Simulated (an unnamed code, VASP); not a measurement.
# Cross-check of AlN between VASP and the unnamed code, part 2 of 2

One calculation is typed for both programs; each brings its own data sets. How far apart do they land? Of the first pair: The cell is taken from a series of runs on this material, whose earlier steps may have relaxed, scaled, displaced or heated it; both programs get it as it stands.

VASP 6.6.1 and the unnamed code.

So far: Set-up; VASP: relaxation of cell and atoms, LDA, pair 1; the unnamed code: relaxation of cell and atoms, LDA, pair 1; Side by side.

### Step 5. The unnamed code: relaxation of cell and atoms, LDA, pair 2

Level of this step: the unnamed code beside VASP: Kohn-Sham DFT, plane waves, LDA (unnamed code).

The relaxed volume is the usual yardstick between codes: in a stiff, nearly cubic crystal its relative difference is about their pressure difference at one cell divided by the bulk modulus.

The cell is taken from a series of runs on this material, whose earlier steps may have relaxed, scaled, displaced or heated it; both programs get it as it stands.

input.yaml reads:

```yaml
crystal:
  lattice:
    - [3.2736781516, 0.0, 0.0]
    - [-1.6368390758, 2.8350884431, 0.0]
    - [0.0, 0.0, 4.1081446071]
  atoms:
    - { symbol: Al, position: [0.3333333333, 0.6666666667, 0.75] }
    - { symbol: Al, position: [0.6666666667, 0.3333333333, 0.25] }
    - { symbol: "N", position: [0.3333333333, 0.6666666667, 0.25] }
    - { symbol: "N", position: [0.6666666667, 0.3333333333, 0.75] }
kpoints:
  mp_grid: { grid: [9, 9, 6] }
hamiltonian:
  xc: lda
  pseudopotentials: { kind: paw, paw: { folder: soft_1 }, xc_functional: pbe }
scf:
  occupations: { method: gaussian, width: 0.02 }
output:
  forces: true
  stress: true
  eigenvalues: true
relax:
  adjacent_minimum: "off"
  f_tol: 0.005
  max_steps: 80
  cell: { stress_tol: 0.05 }
```

The run is started by

```console
> dft run input.yaml --threads 4 --pin off --max-ram 10240MiB --backend cpu --events-out ev --progress --plain --runs-dir out
```

Numbers of over 12 decimals in the logs are rounded to 6 here.

The log of the run:

```text
[...]
Crystal: 4 atoms, lattice volume = 38.128 Å³
Basis set: ecut = 420 eV, 745 PW (Γ)
Bands: 12, of which v1, the nominal top of the filled ones, is band 8 counted from 1 (7 counted from 0)
Symmetry: 24 space group operations
[...]
k-points: 48 of 486
[...]
--- Relaxed structure (5 steps of the walk, 5 accepted, 1 SCFs on fresh bases) ---
[...]
cell:  # Å, volume = 38.1052 Å³
    - [3.275681, 0, 0]
    - [-1.637840, 2.836823, 0]
    - [0, 0, 4.100626]
  atoms:
    - { symbol: Al, position: [0.333333, 0.666667, 0.75] }
    - { symbol: Al, position: [0.666667, 0.333333, 0.25] }
    - { symbol: N, position: [0.333333, 0.666667, 0.25] }
    - { symbol: N, position: [0.666667, 0.333333, 0.75] }
[key lines of the parts left out:]
SCF converged after 4 iterations
Free energy (F): -1779.352985 eV
Fermi energy:    11.002311 eV
P = ⅓ Tr σ = -0.0024 GPa (-0.024 kbar)
```

It took 2.4 s on 4 threads of Arm Neoverse V1, shared host; peak memory 0.37 GiB.

### Step 6. VASP: relaxation of cell and atoms, LDA, pair 2

The same cell, functional (in two slightly different forms), mesh and smearing now go to VASP, with its own data sets.

INCAR reads:

```
SYSTEM = AlN
PREC = Accurate
ENCUT = 600
EDIFF = 1E-07
NELM = 120
ISMEAR = 0
SIGMA = 0.02
LREAL = .FALSE.
ALGO = Normal
GGA = CA
NBANDS = 14
LORBIT = 11
LWAVE = .FALSE.
LCHARG = .FALSE.
ISIF = 3
IBRION = 2
NSW = 80
EDIFFG = -0.005
LASPH = .TRUE.
GGA_COMPAT = .FALSE.
NELMIN = 4
EFERMI = MIDGAP
```

POSCAR reads:

```
AlN
1.0
    3.2736780000      0.0000000000      0.0000000000
   -1.6368390000      2.8350880000      0.0000000000
    0.0000000000      0.0000000000      4.1081450000
Al N
2 2
Direct
    0.3333333921      0.6666667842      0.7499998174
    0.6666666079      0.3333332158      0.2499999391
    0.3333333921      0.6666667842      0.2499999391
    0.6666666079      0.3333332158      0.7499998174
```

KPOINTS reads:

```
Automatic mesh
0
Gamma
9 9 6
0 0 0
```

The projector-augmented-wave data sets are Al and N (LDA family, release 64).

The run is started by

```console
> mpirun -np 1 vasp_std
```

The log of the run:

```text
[... set-up lines as in an earlier step ...]
 entering main loop
       N       E                     dE             d eps       ncg     rms          rms(c)
DAV:   1     0.505286248061E+02    0.50529E+02   -0.82161E+03  1344   0.116E+03
DAV:   2    -0.336395480821E+02   -0.84168E+02   -0.75936E+02  1942   0.204E+02
DAV:   3    -0.374030960441E+02   -0.37635E+01   -0.37419E+01  1788   0.448E+01
DAV:   4    -0.374262191761E+02   -0.23123E-01   -0.23115E-01  1512   0.423E+00
[...]
DAV:  12    -0.324839418066E+02    0.95948E-06   -0.22953E-06  1688   0.113E-02    0.914E-03
DAV:  13    -0.324839414100E+02    0.39660E-06   -0.18106E-06  1758   0.101E-02    0.107E-03
DAV:  14    -0.324839414128E+02   -0.27310E-08   -0.22497E-08   906   0.135E-03
   1 F= -.32483941E+02 E0= -.32483941E+02  d E =-.324839E+02
[...]
2 F= -.32484076E+02 E0= -.32484076E+02  d E =-.134556E-03
[...]
3 F= -.32484175E+02 E0= -.32484175E+02  d E =-.233183E-03
[...]
4 F= -.32484233E+02 E0= -.32484233E+02  d E =-.579518E-04
[...]
5 F= -.32484238E+02 E0= -.32484238E+02  d E =-.638341E-04
[...]
reached required accuracy - stopping structural energy minimisation
```

OUTCAR, selected parts (step 6):

```text
  Total       -0.0000661     -0.0000661     -0.0002250     -0.0000000      0.0000000      0.0000000
  in kB       -0.0027710     -0.0027710     -0.0094388     -0.0000000      0.0000000      0.0000000
  external PRESSURE =      -0.0049936 kB  Pullay stress =       0.0000000 kB

 POSITION                                       TOTAL-FORCE (eV/Angst)
 -----------------------------------------------------------------------------------
      0.00000      1.89318      3.07662        -0.000000     -0.000000     -0.000000
      1.63954      0.94659      1.02554        -0.000000      0.000000      0.000000
      0.00000      1.89318      1.02554        -0.000000     -0.000000      0.000000
      1.63954      0.94659      3.07662         0.000000      0.000000     -0.000000
 -----------------------------------------------------------------------------------
    total drift:                                0.000000     -0.000144      0.000583

  FREE ENERGIE OF THE ION-ELECTRON SYSTEM (eV)
  ---------------------------------------------------
  free  energy   TOTEN  =       -32.4842384302 eV

  energy  without entropy=      -32.4842384302  energy(sigma->0) =      -32.48423843

[... 1 part as in an earlier step ...]

[... 3 further parts left out ...]
[key lines of the parts left out:]
E-fermi :   9.9126
```

### Step 7. Side by side

The two programs side by side:

```csv
quantity,unnamed code,VASP,difference
volume (Å³),38.11,38.20,-0.24 %
"edge a after relaxation, in the typed setting (Å)",3.276,3.279,-0.10 %
"edge c after relaxation, in the typed setting (Å)",4.101,4.102,-0.04 %
```

### Step 8. The unnamed code: relaxation, LDA

This run makes the geometry at which the two programs are then compared.

The structure compared here is the end of the unnamed-code relaxation.

input.yaml, the sections that differ from step 5:

```yaml
crystal:
  lattice:
    - [3.242590673, 0.0, 0.0]
    - [-1.6212953365, 2.8081658969, 0.0]
    - [0.0, 0.0, 4.0592030664]
  atoms:
    - { symbol: Al, position: [0.3333333333, 0.6666666667, 0.75] }
    - { symbol: Al, position: [0.6666666667, 0.3333333333, 0.25] }
    - { symbol: "N", position: [0.3333333333, 0.6666666667, 0.25] }
    - { symbol: "N", position: [0.6666666667, 0.3333333333, 0.75] }
kpoints:
  mp_grid: { grid: [9, 9, 8] }
scf:
  occupations: { method: fixed }
relax:
  adjacent_minimum: "off"
  f_tol: 0.001
  max_steps: 60
  cell: { stress_tol: 0.01, fix: [volume] }
# hamiltonian, output: as in step 5
```

The run is started by

```console
> dft run input.yaml --threads 4 --pin off --max-ram 10240MiB --backend cpu --events-out ev --progress --plain --runs-dir out
```

The log of the run:

```text
[...]
Crystal: 4 atoms, lattice volume = 36.962 Å³
Basis set: ecut = 420 eV, 745 PW (Γ)
Bands: 12, of which v1, the nominal top of the filled ones, is band 8 counted from 1 (7 counted from 0)
Symmetry: 24 space group operations
[...]
k-points: 60 of 648
[...]
--- Relaxed structure (4 steps of the walk, 4 accepted, 2 SCFs on fresh bases) ---
[...]
cell:  # Å, volume = 36.9620 Å³
    - [3.247236, 0.0, 0.0]
    - [-1.623618, 2.812189, 0.0]
    - [0.0, 0.0, 4.047597]
  atoms:
    - { symbol: Al, position: [0.333333, 0.666667, 0.750000] }
    - { symbol: Al, position: [0.666667, 0.333333, 0.250000] }
    - { symbol: N, position: [0.333333, 0.666667, 0.250000] }
    - { symbol: N, position: [0.666667, 0.333333, 0.750000] }
[key lines of the parts left out:]
SCF converged after 3 iterations
Free energy (F): -1779.327863 eV
Fermi energy:    9.568614 eV
P = ⅓ Tr σ = 7.2240 GPa (72.240 kbar)
```

Wall time 2.9 s (4 threads of Arm Neoverse V1, shared host); peak memory 0.38 GiB.

### Step 9. VASP: single point, LDA

The same cell, functional (in two slightly different forms) and mesh now go to VASP, with its own data sets.

INCAR reads:

```
SYSTEM = AlN
PREC = Accurate
ENCUT = 600
EDIFF = 1E-06
NELM = 120
ISMEAR = 0
SIGMA = 0.01
LREAL = .FALSE.
ALGO = Normal
GGA = CA
NBANDS = 14
LORBIT = 11
LWAVE = .FALSE.
LCHARG = .FALSE.
ISIF = 2
LASPH = .TRUE.
GGA_COMPAT = .FALSE.
EFERMI = MIDGAP
```

POSCAR reads:

```
AlN
1.0
    3.2472364037      0.0000000000      0.0000000000
   -1.6236182018      2.8121892177      0.0000000000
    0.0000000000      0.0000000000      4.0475965974
Al N
2 2
Direct
    0.3333333333      0.6666666667      0.7500000000
    0.6666666667      0.3333333333      0.2500000000
    0.3333333333      0.6666666667      0.2500000000
    0.6666666667      0.3333333333      0.7500000000
```

KPOINTS reads:

```
Automatic mesh
0
Gamma
9 9 8
0 0 0
```

The run is started by

```console
> mpirun -np 1 vasp_std
```

The log of the run:

```text
[... set-up lines as in an earlier step ...]
 entering main loop
       N       E                     dE             d eps       ncg     rms          rms(c)
DAV:   1     0.526403859713E+02    0.52640E+02   -0.84516E+03  1680   0.117E+03
DAV:   2    -0.338439884584E+02   -0.86484E+02   -0.77518E+02  2432   0.208E+02
DAV:   3    -0.375080031171E+02   -0.36640E+01   -0.36437E+01  2226   0.448E+01
DAV:   4    -0.375298981166E+02   -0.21895E-01   -0.21889E-01  1914   0.416E+00
[...]
DAV:  11    -0.324532641823E+02    0.75704E-04   -0.11915E-04  2088   0.921E-02    0.299E-02
DAV:  12    -0.324532631113E+02    0.10711E-05   -0.24131E-06  1896   0.119E-02    0.104E-02
DAV:  13    -0.324532626387E+02    0.47254E-06   -0.24562E-06  1752   0.116E-02
   1 F= -.32453263E+02 E0= -.32453263E+02  d E =0.000000E+00
```

Hardware: 1 MPI rank of Intel Xeon Platinum 8488C (Sapphire Rapids), shared host.

OUTCAR, selected parts (step 9):

```text
  Total        1.8395636      1.8395636      1.7908176      0.0000000      0.0000000      0.0000000
  in kB       79.7388033     79.7388033     77.6258323      0.0000000      0.0000000      0.0000000
  external PRESSURE =      79.0344796 kB  Pullay stress =       0.0000000 kB

 POSITION                                       TOTAL-FORCE (eV/Angst)
 -----------------------------------------------------------------------------------
     -0.00000      1.87479      3.03570        -0.000000     -0.000000      0.000000
      1.62362      0.93740      1.01190         0.000000     -0.000000      0.000000
     -0.00000      1.87479      1.01190        -0.000000     -0.000000      0.000000
      1.62362      0.93740      3.03570        -0.000000      0.000000      0.000000
 -----------------------------------------------------------------------------------
    total drift:                               -0.000000      0.000000      0.000000

  FREE ENERGIE OF THE ION-ELECTRON SYSTEM (eV)
  ---------------------------------------------------
  free  energy   TOTEN  =       -32.4532626387 eV

  energy  without entropy=      -32.4532626387  energy(sigma->0) =      -32.45326264

[... 1 part as in an earlier step ...]

[... 2 further parts left out ...]
[key lines of the parts left out:]
E-fermi :  10.4110
```

The run ends at a pressure of 7.90 GPa.

### Step 10. Side by side

What differs besides the data sets and the points named for the pairs above, as far as they apply: the unnamed code's pressure holds a Pulay correction, VASP's none. Total energies have different zeros and are not compared.

Both answers:

```csv
quantity,unnamed code,VASP,difference
pressure (GPa),7.22,7.90,-0.68
gap on the k mesh (eV),3.850,3.860,-0.010
```

A gap on the mesh is an upper bound, since the band edges may lie between its points.

### Step 11. What came out

| Quantity | Value |
| --- | --- |
| difference in volume (relaxation of cell and atoms, LDA, pair 1) | -0.25 % |
| difference in volume (relaxation of cell and atoms, LDA, pair 2) | -0.24 % |
| difference in gap on the k mesh (single point, LDA) | -0.0099 eV |
| difference in pressure (single point, LDA) | -0.68 GPa |

In words: The difference in pressure is -0.68 GPa (single point, LDA), within the 1 GPa picked in this series as the mark of a large difference. 1 further pair of this series is not shown here. Such differences can come from data sets, numerical settings and the points named under the comparisons, not from the functional's error against experiment.

[Lines on the potential files, build, host, timing and source positions are cut from VASP's logs without a mark.]

[Logs are printed without paths, hosts, clocks, repeated set-up lines and the standing remarks that a program may print on its own settings, such as how far it seeks lower states.]

[Hosts, paths, dates, database ids (printed as entryN), source tags and the programs' standing remarks are cut or masked in the printed files.]

[VASP runs that did not converge can be left out without a line of their own.]
